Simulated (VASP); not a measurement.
# Hf6TaO16 (a cell with a defect) in VASP: notebook, part 2 of 2

VASP 6.6.1. Earlier steps stand in the parts before.

## 3. Single point, PBE

The input, INCAR:

```
PREC = Accurate ; ENCUT = 520
EDIFF = 1E-6 ; ISMEAR = -1
SIGMA = 0.01 ; LREAL = F
LASPH = T ; NELM = 120
ALGO = Normal ; ISIF = 2
LWAVE = F ; LCHARG = F
GGA = PE ; NELECT = 170.0
NBANDS = 100 ; GGA_COMPAT = F
```

The input, KPOINTS:

```
Automatic mesh
0
Gamma
  1 1 1
  0.25 0.25 0.25
```

The input, POSCAR:

```
Hf6TaO16
1.0
   -0.8929106200      5.2124939800      5.2775973300
    4.2687115500      0.0000000000      5.2725637200
    5.1616221700      5.2124939800     -0.0050336100
Hf Ta O
6 1 16
Direct
    0.4457610205      0.2716952602      0.0258932222
    0.9410046092      0.7655691642      0.5123878586
    0.0110675965      0.7806478510      0.9468518393
    0.0753037971      0.2277947960      0.4913194980
    0.5513091400      0.7443093522      0.9765570893
    0.9776783611      0.2278842462      0.0653199651
    0.5018616201      0.7004520393      0.5409634461
    0.1440284635      0.8315972084      0.6199243789
    0.6489511145      0.3593042264      0.0712565241
    0.1004470418      0.4222593413      0.1366771038
    0.6058602954      0.8639855286      0.6447174516
    0.3341037012      0.6738435319      0.9311142501
    0.9094744864      0.1311973787      0.3887514917
    0.3862715992      0.0592792838      0.3566839897
    0.8979492042      0.5905479501      0.8651961253
    0.2994729784      0.0392720690      0.0338098428
    0.7996720750      0.5159990000      0.5343202995
    0.0421621070      0.1261653429      0.8074610760
    0.5649153420      0.6544973001      0.2859987281
    0.1749858237      0.4866273030      0.4523411736
    0.6954383850      0.9886665500      0.9332662146
    0.4398787815      0.4202659221      0.7159492582
    0.9284626630      0.8902274230      0.2000421400
```

Potentials or basis: VASP PAW PBE potentials, release 64 (Hf_pv, Ta_pv, O).

Launch:

```console
$ cat potpaw_PBE.64/Hf_pv/POTCAR potpaw_PBE.64/Ta_pv/POTCAR potpaw_PBE.64/O/POTCAR > POTCAR
$ mpirun -np 1 vasp_std > vasp.out
```

OUTCAR:

```text
PREC = Accurate
   ENCUT = 520
   EDIFF = 1E-6
   ISMEAR = -1
   LREAL = F
   LASPH = T
   NELM = 120
   ISIF = 2
   GGA = PE
   NELECT = 170.0

 ion  position               nearest neighbor table
   1  0.446  0.272  0.026-  22 2.05   9 2.05  21 2.08  14 2.19  10 2.21  16 2.28  12 2.29   4 3.39
                             5 3.43   3 3.46   7 3.47   5 3.49   6 3.53
   2  0.941  0.766  0.512-  20 1.95  23 2.09  11 2.16  13 2.16   8 2.25  15 2.27  17 2.31   4 3.35
                             6 3.41   7 3.42   5 3.45   3 3.49   4 3.65
   3  0.011  0.781  0.947-  23 2.06  21 2.12   8 2.12  10 2.13  12 2.13  18 2.19  15 2.21   6 3.39
[... 445 lines left out ...]
  Total       19.9927971     20.4187607     15.9353830     -0.9597133      0.0674943     -2.2919279
  in kB      112.8126439    115.2162138     89.9180181     -5.4153400      0.3808479    -12.9325800
  external PRESSURE =     105.9822919 kB  Pullay stress =       0.0000000 kB

 VOLUME and BASIS-vectors are now :
 -----------------------------------------------------------------------------
  energy-cutoff  :      520.00
  volume of cell :      283.94
      direct lattice vectors                 reciprocal lattice vectors
    -0.892910620  5.212493980  5.277597330    -0.096792351  0.095923372  0.078363895
     4.268711550  0.000000000  5.272563720     0.096977163 -0.095923372  0.111147536
     5.161622170  5.212493980 -0.005033610     0.096792351  0.095923372 -0.078363895

 POSITION                                       TOTAL-FORCE (eV/Angst)
 -----------------------------------------------------------------------------------
      0.89541      2.45849      3.78495         0.073040     -0.164900     -0.067104
      5.07251      7.57580      9.00018        -0.056447     -0.068680     -0.033785
      8.20977      4.99315      4.16966        -0.005863      0.022349      0.060262
      3.44116      2.95352      1.59601         0.092548      0.025880      0.023562
      7.72559      7.96399      6.82909         0.000814     -0.033295     -0.173953
      0.43695      5.43662      6.36100         0.051285      0.026955     -0.124054
[... 15 lines left out ...]
      5.09668      6.02475      4.53378        -0.043793      0.274464     -0.114428
      4.00363      5.88232      9.59283        -0.086910      0.141959      0.043347
 -----------------------------------------------------------------------------------
    total drift:                                0.000032      0.000083     -0.000433

  FREE ENERGIE OF THE ION-ELECTRON SYSTEM (eV)
  ---------------------------------------------------
  free  energy   TOTEN  =      -213.9641686601 eV

  energy  without entropy=     -213.9641686601  energy(sigma->0) =     -213.96416866
```

OSZICAR:

```text
N       E                     dE             d eps       ncg     rms          rms(c)
DAV:   1     0.130017829047E+04    0.13002E+04   -0.96608E+04   400   0.169E+03
DAV:   2    -0.162875855891E+03   -0.14631E+04   -0.14280E+04   504   0.447E+02
DAV:   3    -0.257479089108E+03   -0.94603E+02   -0.94129E+02   448   0.107E+02
DAV:   4    -0.259489267667E+03   -0.20102E+01   -0.20048E+01   488   0.163E+01
DAV:   5    -0.259533384986E+03   -0.44117E-01   -0.44062E-01   464   0.225E+00    0.138E+02
DAV:   6    -0.214603930043E+03    0.44929E+02   -0.26889E+02   436   0.493E+01    0.115E+02
DAV:   7    -0.214092086472E+03    0.51184E+00   -0.16324E+01   472   0.147E+01    0.707E+01
DAV:   8    -0.214119158022E+03   -0.27072E-01   -0.22410E+00   496   0.630E+00    0.179E+01
DAV:   9    -0.213963967872E+03    0.15519E+00   -0.68400E-01   480   0.331E+00    0.340E+00
DAV:  10    -0.213963392289E+03    0.57558E-03   -0.59285E-02   472   0.901E-01    0.114E+00
DAV:  11    -0.213963499979E+03   -0.10769E-03   -0.12535E-02   472   0.444E-01    0.242E-01
DAV:  12    -0.213963907402E+03   -0.40742E-03   -0.16448E-03   544   0.180E-01    0.101E-01
DAV:  13    -0.213964086650E+03   -0.17925E-03   -0.26768E-04   480   0.677E-02    0.493E-02
DAV:  14    -0.213964159842E+03   -0.73192E-04   -0.86114E-05   440   0.335E-02    0.273E-02
DAV:  15    -0.213964165553E+03   -0.57110E-05   -0.11854E-05   496   0.143E-02    0.110E-02
DAV:  16    -0.213964167963E+03   -0.24100E-05   -0.33418E-06   376   0.754E-03    0.551E-03
DAV:  17    -0.213964168660E+03   -0.69705E-06   -0.13321E-06   280   0.478E-03
   1 F= -.21396417E+03 E0= -.21396417E+03  d E =-.321696E-15
```

Wall time 4.2 min (1 thread of Intel Xeon 8259CL, shared host); peak memory 0.42 GiB.

What came out:

- Free energy: -213.9642 eV
- Largest force: 0.438 eV/Å

Forces on the atoms (eV/Å):
```
Hf   0.073 -0.165 -0.067
Hf  -0.056 -0.069 -0.034
Hf  -0.006  0.022  0.060
Hf   0.093  0.026  0.024
Hf   0.001 -0.033 -0.174
Hf   0.051  0.027 -0.124
Ta   0.214 -0.094 -0.044
O    0.100 -0.061 -0.110
O   -0.146 -0.046  0.074
O   -0.098  0.006  0.066
O   -0.004  0.227  0.064
O    0.166  0.084 -0.049
O   -0.109  0.044  0.086
O    0.093 -0.103  0.126
O    0.107  0.008 -0.021
O   -0.030  0.065  0.030
O   -0.051  0.194  0.108
O   -0.028 -0.096  0.020
O   -0.259 -0.318  0.156
O    0.032 -0.133 -0.106
O   -0.012 -0.002 -0.012
O   -0.044  0.274 -0.114
O   -0.087  0.142  0.043
```

Caveat: the k points lie up to 1.11 Å⁻¹ apart; the cell carries a net charge on a neutralising background, which shifts energy and pressure; the cell is charged against a uniform background, so pressure and absolute levels hang on convention; spin-orbit coupling is left out, which moves the levels of the heavy elements.

## 4. Single point, PBE

The input, INCAR:

```
SYSTEM = Hf6TaO16
PREC = Accurate
ENCUT = 520
EDIFF = 1E-6
ISMEAR = -1
SIGMA = 0.01
LREAL = .False.
LASPH = .True.
NELM = 120
ALGO = Normal
ISIF = 2
LWAVE = .False.
LCHARG = .False.
GGA = PE
NELECT = 170.0
NBANDS = 100
GGA_COMPAT = .False.
```

KPOINTS is that of step 3.

The input, POSCAR:

```
Hf6TaO16
1.0
   -0.8929106200      5.2124939800      5.2775973300
    4.2687115500      0.0000000000      5.2725637200
    5.1616221700      5.2124939800     -0.0050336100
Hf Ta O
6 1 16
Direct
    0.4475376288      0.2586627104      0.0224525543
    0.9234111898      0.7753713290      0.5076214462
    0.0210635014      0.7751987229      0.9335925652
    0.0577377124      0.2375725689      0.4865105900
    0.5529953430      0.7312949896      0.9730940934
    0.9877334527      0.2223813265      0.0520793549
    0.4968252678      0.3026804543      0.4580587127
    0.0893240819      0.8719034803      0.6101374453
    0.6647280837      0.3291863644      0.0677926664
    0.1008417336      0.4125376072      0.1336784413
    0.6124360185      0.9439196696      0.6423422173
    0.3498534115      0.6437854796      0.9276431239
    0.8547353016      0.1714024062      0.3790230537
    0.3928842380      0.1390528165      0.3541476080
    0.8983301854      0.5807727088      0.8622245577
    0.3033390160      0.0143708354      0.0658228492
    0.8237796185      0.5165676295      0.5464978394
    0.0703889330      0.1128630350      0.7988279941
    0.5590035870      0.5826083591      0.2830046756
    0.1991217488      0.4869096777      0.4648178189
    0.6993114867      0.9637360281      0.9651228577
    0.4339479502      0.3486630568      0.7129529428
    0.9566457568      0.8768697466      0.1914539864
```

Potentials or basis: VASP PAW PBE potentials, release 64 (Hf_pv, Ta_pv, O).

Launch:

```console
$ cat potpaw_PBE.64/Hf_pv/POTCAR potpaw_PBE.64/Ta_pv/POTCAR potpaw_PBE.64/O/POTCAR > POTCAR
$ mpirun -np 1 vasp_std > vasp.out
```

OUTCAR:

```text
SYSTEM = Hf6TaO16
   PREC = Accurate
   ENCUT = 520
   EDIFF = 1E-6
   ISMEAR = -1
   LREAL = .False.
   LASPH = .True.
   NELM = 120
   ISIF = 2
   GGA = PE
   NELECT = 170.0

 ion  position               nearest neighbor table
   1  0.448  0.259  0.022-  21 2.06   9 2.07  22 2.11  14 2.12  12 2.20  10 2.22  16 2.23   5 3.43
                             4 3.45   3 3.46   6 3.47   5 3.49   7 3.51
   2  0.923  0.775  0.508-  23 2.05  11 2.07  17 2.08  20 2.09   8 2.12  13 2.29  15 2.31   4 3.35
                             5 3.39   6 3.42   7 3.48   3 3.49   4 3.65
   3  0.021  0.775  0.934-   8 2.07  21 2.09  23 2.09  10 2.17  12 2.17  18 2.20  15 2.24   6 3.39
                             4 3.41   1 3.46   2 3.49   5 3.53   6 3.56
   4  0.058  0.238  0.487-  17 1.95  18 2.09  14 2.16   8 2.16  13 2.25  10 2.27  20 2.31   2 3.35
                             3 3.41   7 3.42   1 3.45   6 3.49   2 3.65
   5  0.553  0.731  0.973-  19 2.05  12 2.05  16 2.09  11 2.19  15 2.21  21 2.28   9 2.29   2 3.39
                             1 3.43   6 3.46   7 3.47   1 3.49   3 3.53
   6  0.988  0.222  0.052-  18 2.06  16 2.12  13 2.12  15 2.13   9 2.13  23 2.19  10 2.21   3 3.39
                             2 3.42   5 3.46   1 3.47   4 3.49   3 3.56   7 3.63
   7  0.497  0.303  0.458-  22 1.86  19 1.91  20 1.96  14 2.11  11 2.13  13 2.28   9 2.57   4 3.42
                             5 3.47   2 3.48   1 3.51   6 3.63
   8  0.089  0.872  0.610-   3 2.07   2 2.12   4 2.16
   9  0.665  0.329  0.068-   1 2.07   6 2.13   5 2.29   7 2.57
  10  0.101  0.413  0.134-   3 2.17   6 2.21   1 2.22   4 2.27
  11  0.612  0.944  0.642-   2 2.07   7 2.13   5 2.19
  12  0.350  0.644  0.928-   5 2.05   3 2.17   1 2.20
  13  0.855  0.171  0.379-   6 2.12   4 2.25   7 2.28   2 2.29
  14  0.393  0.139  0.354-   7 2.11   1 2.12   4 2.16
  15  0.898  0.581  0.862-   6 2.13   5 2.21   3 2.24   2 2.31
  16  0.303  0.014  0.066-   5 2.09   6 2.12   1 2.23
  17  0.824  0.517  0.546-   4 1.95   2 2.08
  18  0.070  0.113  0.799-   6 2.06   4 2.09   3 2.20
  19  0.559  0.583  0.283-   7 1.91   5 2.05
  20  0.199  0.487  0.465-   7 1.96   2 2.09   4 2.31
  21  0.699  0.964  0.965-   1 2.06   3 2.09   5 2.28
  22  0.434  0.349  0.713-   7 1.86   1 2.11
  23  0.957  0.877  0.191-   2 2.05   3 2.09   6 2.19

  LATTYP: Found a base centered monoclinic cell.
[... 193 lines left out ...]

 number of electron     170.0000012 magnetization

 Free energy of the ion-electron system (eV)
  ---------------------------------------------------
  ext. energy  EPLUGINS =         0.00000000
  ---------------------------------------------------
  free energy    TOTEN  =      -213.96355190 eV

  energy without entropy =     -213.96355190  energy(sigma->0) =     -213.96355190

 E-fermi :   2.5097     XC(G=0): -10.9680

 val. band max:        2.1720937209   @ k =   0.2500   0.2500   0.2500
 cond. band min:       5.9593487789   @ k =  -0.0000  -0.2500  -0.0000
 fundamental gap:      3.7872550581
 Fermi energy:         2.5097044214

 k-point     1 :       0.2500    0.2500    0.2500
  band No.  band energies     occupation
      1     -32.2082      2.00000
      2     -32.1345      2.00000
      3     -32.0670      2.00000
      4     -27.5894      2.00000
      5     -27.5356      2.00000
      6     -27.4957      2.00000
[... 89 lines left out ...]
     96       7.9563      0.00000
     97       8.1079      0.00000

 k-point     2 :      -0.0000   -0.2500   -0.0000
  band No.  band energies     occupation
      1     -32.2085      2.00000
      2     -32.1345      2.00000
      3     -32.0667      2.00000
      4     -27.5863      2.00000
      5     -27.5323      2.00000
      6     -27.4944      2.00000
[... 89 lines left out ...]
     96       7.8803      0.00000
     97       8.1817      0.00000
 [bands above 97 left out]

------------------------ aborting loop because EDIFF is reached ----------------------------------------

  FORCE on cell =-STRESS in cart. coord.  units (eV):
  Direction    XX          YY          ZZ          XY          YZ          ZX
  --------------------------------------------------------------------------------------
  -------------------------------------------------------------------------------------
  Total       20.0024685     20.4270271     15.9558799     -0.9494690      0.0704532     -2.2848657
  in kB      112.8672165    115.2628581     90.0336754     -5.3575348      0.3975437    -12.8927304
  external PRESSURE =     106.0545833 kB  Pullay stress =       0.0000000 kB

 VOLUME and BASIS-vectors are now :
 -----------------------------------------------------------------------------
  energy-cutoff  :      520.00
  volume of cell :      283.94
      direct lattice vectors                 reciprocal lattice vectors
    -0.892910620  5.212493980  5.277597330    -0.096792351  0.095923372  0.078363895
     4.268711550  0.000000000  5.272563720     0.096977163 -0.095923372  0.111147536
     5.161622170  5.212493980 -0.005033610     0.096792351  0.095923372 -0.078363895

 POSITION                                       TOTAL-FORCE (eV/Angst)
 -----------------------------------------------------------------------------------
      0.82044      2.44982      3.72563         0.001475      0.024467      0.175576
      5.10546      7.45925      8.95903        -0.092578     -0.023639     -0.026021
      8.10914      4.97614      4.19375        -0.056969     -0.023007      0.126502
      3.47376      2.83689      1.55488         0.051987      0.071535      0.031748
      7.65066      7.95473      6.76939        -0.073328      0.160562      0.072376
      0.33614      5.42002      6.38512         0.006347     -0.021516     -0.057253
[... 15 lines left out ...]
      4.78086      5.97821      4.12496         0.258793      0.317062     -0.158402
      3.87712      5.98446      9.67118         0.027856      0.097415     -0.020291
 -----------------------------------------------------------------------------------
    total drift:                               -0.000005     -0.000198      0.000965

  FREE ENERGIE OF THE ION-ELECTRON SYSTEM (eV)
  ---------------------------------------------------
  free  energy   TOTEN  =      -213.9635519037 eV

  energy  without entropy=     -213.9635519037  energy(sigma->0) =     -213.96355190
```

stdout:

```text
POSCAR found type information on POSCAR HfTaO
 POSCAR found :  3 types and      23 ions
 scaLAPACK will be used
 -----------------------------------------------------------------------------
|                                                                             |
|                                                                             |
|     You have a (more or less) 'large supercell' and for larger cells it     |
|     might be more efficient to use real-space projection operators.         |
|     Therefore, try LREAL= Auto in the INCAR file.                           |
|     Mind: For very accurate calculation, you might also keep the            |
|     reciprocal projection scheme (i.e. LREAL=.FALSE.).                      |
|                                                                             |
 -----------------------------------------------------------------------------

 LDA part: xc-table for (Slater+PW92), standard interpolation
 POSCAR, INCAR and KPOINTS ok, starting setup
 FFT: planning ... GRIDC
 FFT: planning ... GRID_SOFT
 FFT: planning ... GRID
 WAVECAR not read
 entering main loop
 the old and the new charge density differ
 old charge density:   167.00000 new  170.00000
    0.138E+02
```

Run time: 3.7 min. Hardware: 1 thread of Intel Xeon 8259CL, shared host; peak memory 0.42 GiB.

What came out:

| Quantity | Value |
| --- | --- |
| Free energy | -213.9636 eV |
| Largest force | 0.439 eV/Å |

Forces on the atoms (eV/Å):
```
Hf   0.001  0.024  0.176
Hf  -0.093 -0.024 -0.026
Hf  -0.057 -0.023  0.127
Hf   0.052  0.072  0.032
Hf  -0.073  0.161  0.072
Hf   0.006 -0.022 -0.057
Ta  -0.222  0.107  0.034
O    0.111 -0.042 -0.089
O   -0.168 -0.085  0.049
O   -0.103 -0.009  0.021
O   -0.102  0.105 -0.129
O    0.149  0.048 -0.075
O   -0.101  0.062  0.114
O    0.012 -0.221 -0.063
O    0.100 -0.007 -0.063
O    0.004  0.000  0.010
O   -0.033  0.134  0.105
O    0.090 -0.142 -0.048
O    0.051 -0.280  0.125
O    0.059 -0.210 -0.106
O    0.030 -0.062 -0.028
O    0.259  0.317 -0.158
O    0.028  0.097 -0.020
```

Levels at points of the mesh, in eV from the Fermi level:
| k point | band 81 | band 82 | band 83 | band 84 | band 85 | band 86 | band 87 | band 88 | band 89 | band 90 |
| --- | --- | --- | --- | --- | --- | --- | --- | --- | --- | --- |
| (0.25, 0.25, 0.25) | -0.75 | -0.66 | -0.56 | -0.44 | -0.34 | 3.47 | 3.96 | 4.31 | 4.49 | 4.61 |

Caveat: the k points lie up to 1.11 Å⁻¹ apart; the cell carries a net charge on a neutralising background, which shifts energy and pressure; the cell is charged against a uniform background, so pressure and absolute levels hang on convention; spin-orbit coupling is left out, which moves the levels of the heavy elements.

## 5. Single point, PBE

The input, INCAR:

```
SYSTEM = Hf6TaO16
  PREC = Accurate
  ENCUT = 520
  EDIFF = 1E-6
  ISMEAR = -1
  SIGMA = 0.01
  LREAL = .FALSE.
  LASPH = .TRUE.
  NELM = 120
  ALGO = Normal
  ISIF = 2
  LWAVE = .FALSE.
  LCHARG = .FALSE.
  GGA = PE
  NBANDS = 100
  NELECT = 170.0
  GGA_COMPAT = .FALSE.
```

KPOINTS is that of step 4.

The input, POSCAR:

```
Hf6TaO16
1.0
   -0.8929106200      5.2124939800      5.2775973300
    4.2687115500      0.0000000000      5.2725637200
    5.1616221700      5.2124939800     -0.0050336100
Hf Ta O
6 1 16
Direct
    0.4489024343      0.2545823215      0.0438653290
    0.9280734628      0.7563906778      0.5093908353
    0.0194487428      0.7748945714      0.9344460759
    0.0844308802      0.2200459816      0.4884461364
    0.5498680156      0.7478119894      0.9512727109
    0.9908494682      0.2243097944      0.0485123077
    0.5461537746      0.3656753078      0.4666757884
    0.0929951783      0.8633040545      0.6092529229
    0.6540565448      0.3508640003      0.0852018629
    0.0984865676      0.4159311600      0.1360832956
    0.6230983174      0.9308461252      0.6421881319
    0.3445598048      0.6524834190      0.9266328384
    0.8543703377      0.1851297148      0.3853757463
    0.3902485238      0.0942384712      0.3464535260
    0.8989436763      0.5802745291      0.8642257461
    0.3006835051      0.0225216038      0.0470943546
    0.8147708827      0.5062098283      0.5445814786
    0.0609958682      0.1145819456      0.8034473364
    0.5374105118      0.6508355099      0.2830928819
    0.2125432103      0.4641645967      0.4658470216
    0.7021469749      0.9786921310      0.9535149853
    0.4190195340      0.3740640364      0.7322460642
    0.9484372169      0.8849372286      0.1966083261
```

Launch:

```console
$ cat potpaw_PBE.64/Hf_pv/POTCAR potpaw_PBE.64/Ta_pv/POTCAR potpaw_PBE.64/O/POTCAR > POTCAR
$ mpirun -np 1 vasp_std > vasp.out
```

Wall time 3.3 min (1 thread of Intel Xeon 8259CL, shared host); peak memory 0.42 GiB.

It converged, with:

- Free energy: -212.1138 eV
- Largest force: 3.275 eV/Å

Forces on the atoms (eV/Å):
```
Hf   0.065  0.002  0.021
Hf  -0.444 -0.066 -0.439
Hf  -0.118 -0.094  0.111
Hf   0.394 -0.230 -0.312
Hf   0.130  0.164  0.125
Hf   0.143  0.198 -0.071
Ta  -1.438 -1.730 -2.381
O    0.236 -0.177 -0.157
O    0.294  0.160 -0.103
O   -0.210 -0.028  0.110
O    0.382 -0.098  0.232
O    0.369  0.209 -0.020
O   -0.110 -0.107  0.103
O    0.240 -0.173  0.081
O    0.089 -0.080 -0.126
O    0.009  0.008  0.138
O   -0.175  0.612  0.885
O    0.025 -0.025  0.014
O    0.060  0.002  0.617
O   -0.406  0.682  0.698
O    0.133  0.046 -0.030
O    0.369  0.564  0.429
O   -0.035  0.158  0.072
```

Levels at points of the mesh, in eV from the Fermi level:
| k point | band 83 | band 84 | band 85 | band 86 | band 87 | band 88 |
| --- | --- | --- | --- | --- | --- | --- |
| (0.25, 0.25, 0.25) | -0.57 | -0.45 | -0.30 | 2.98 | 3.41 | 3.88 |

Caveat: the k points lie up to 1.11 Å⁻¹ apart; the cell carries a net charge on a neutralising background, which shifts energy and pressure; the cell is charged against a uniform background, so pressure and absolute levels hang on convention; spin-orbit coupling is left out, which moves the levels of the heavy elements.
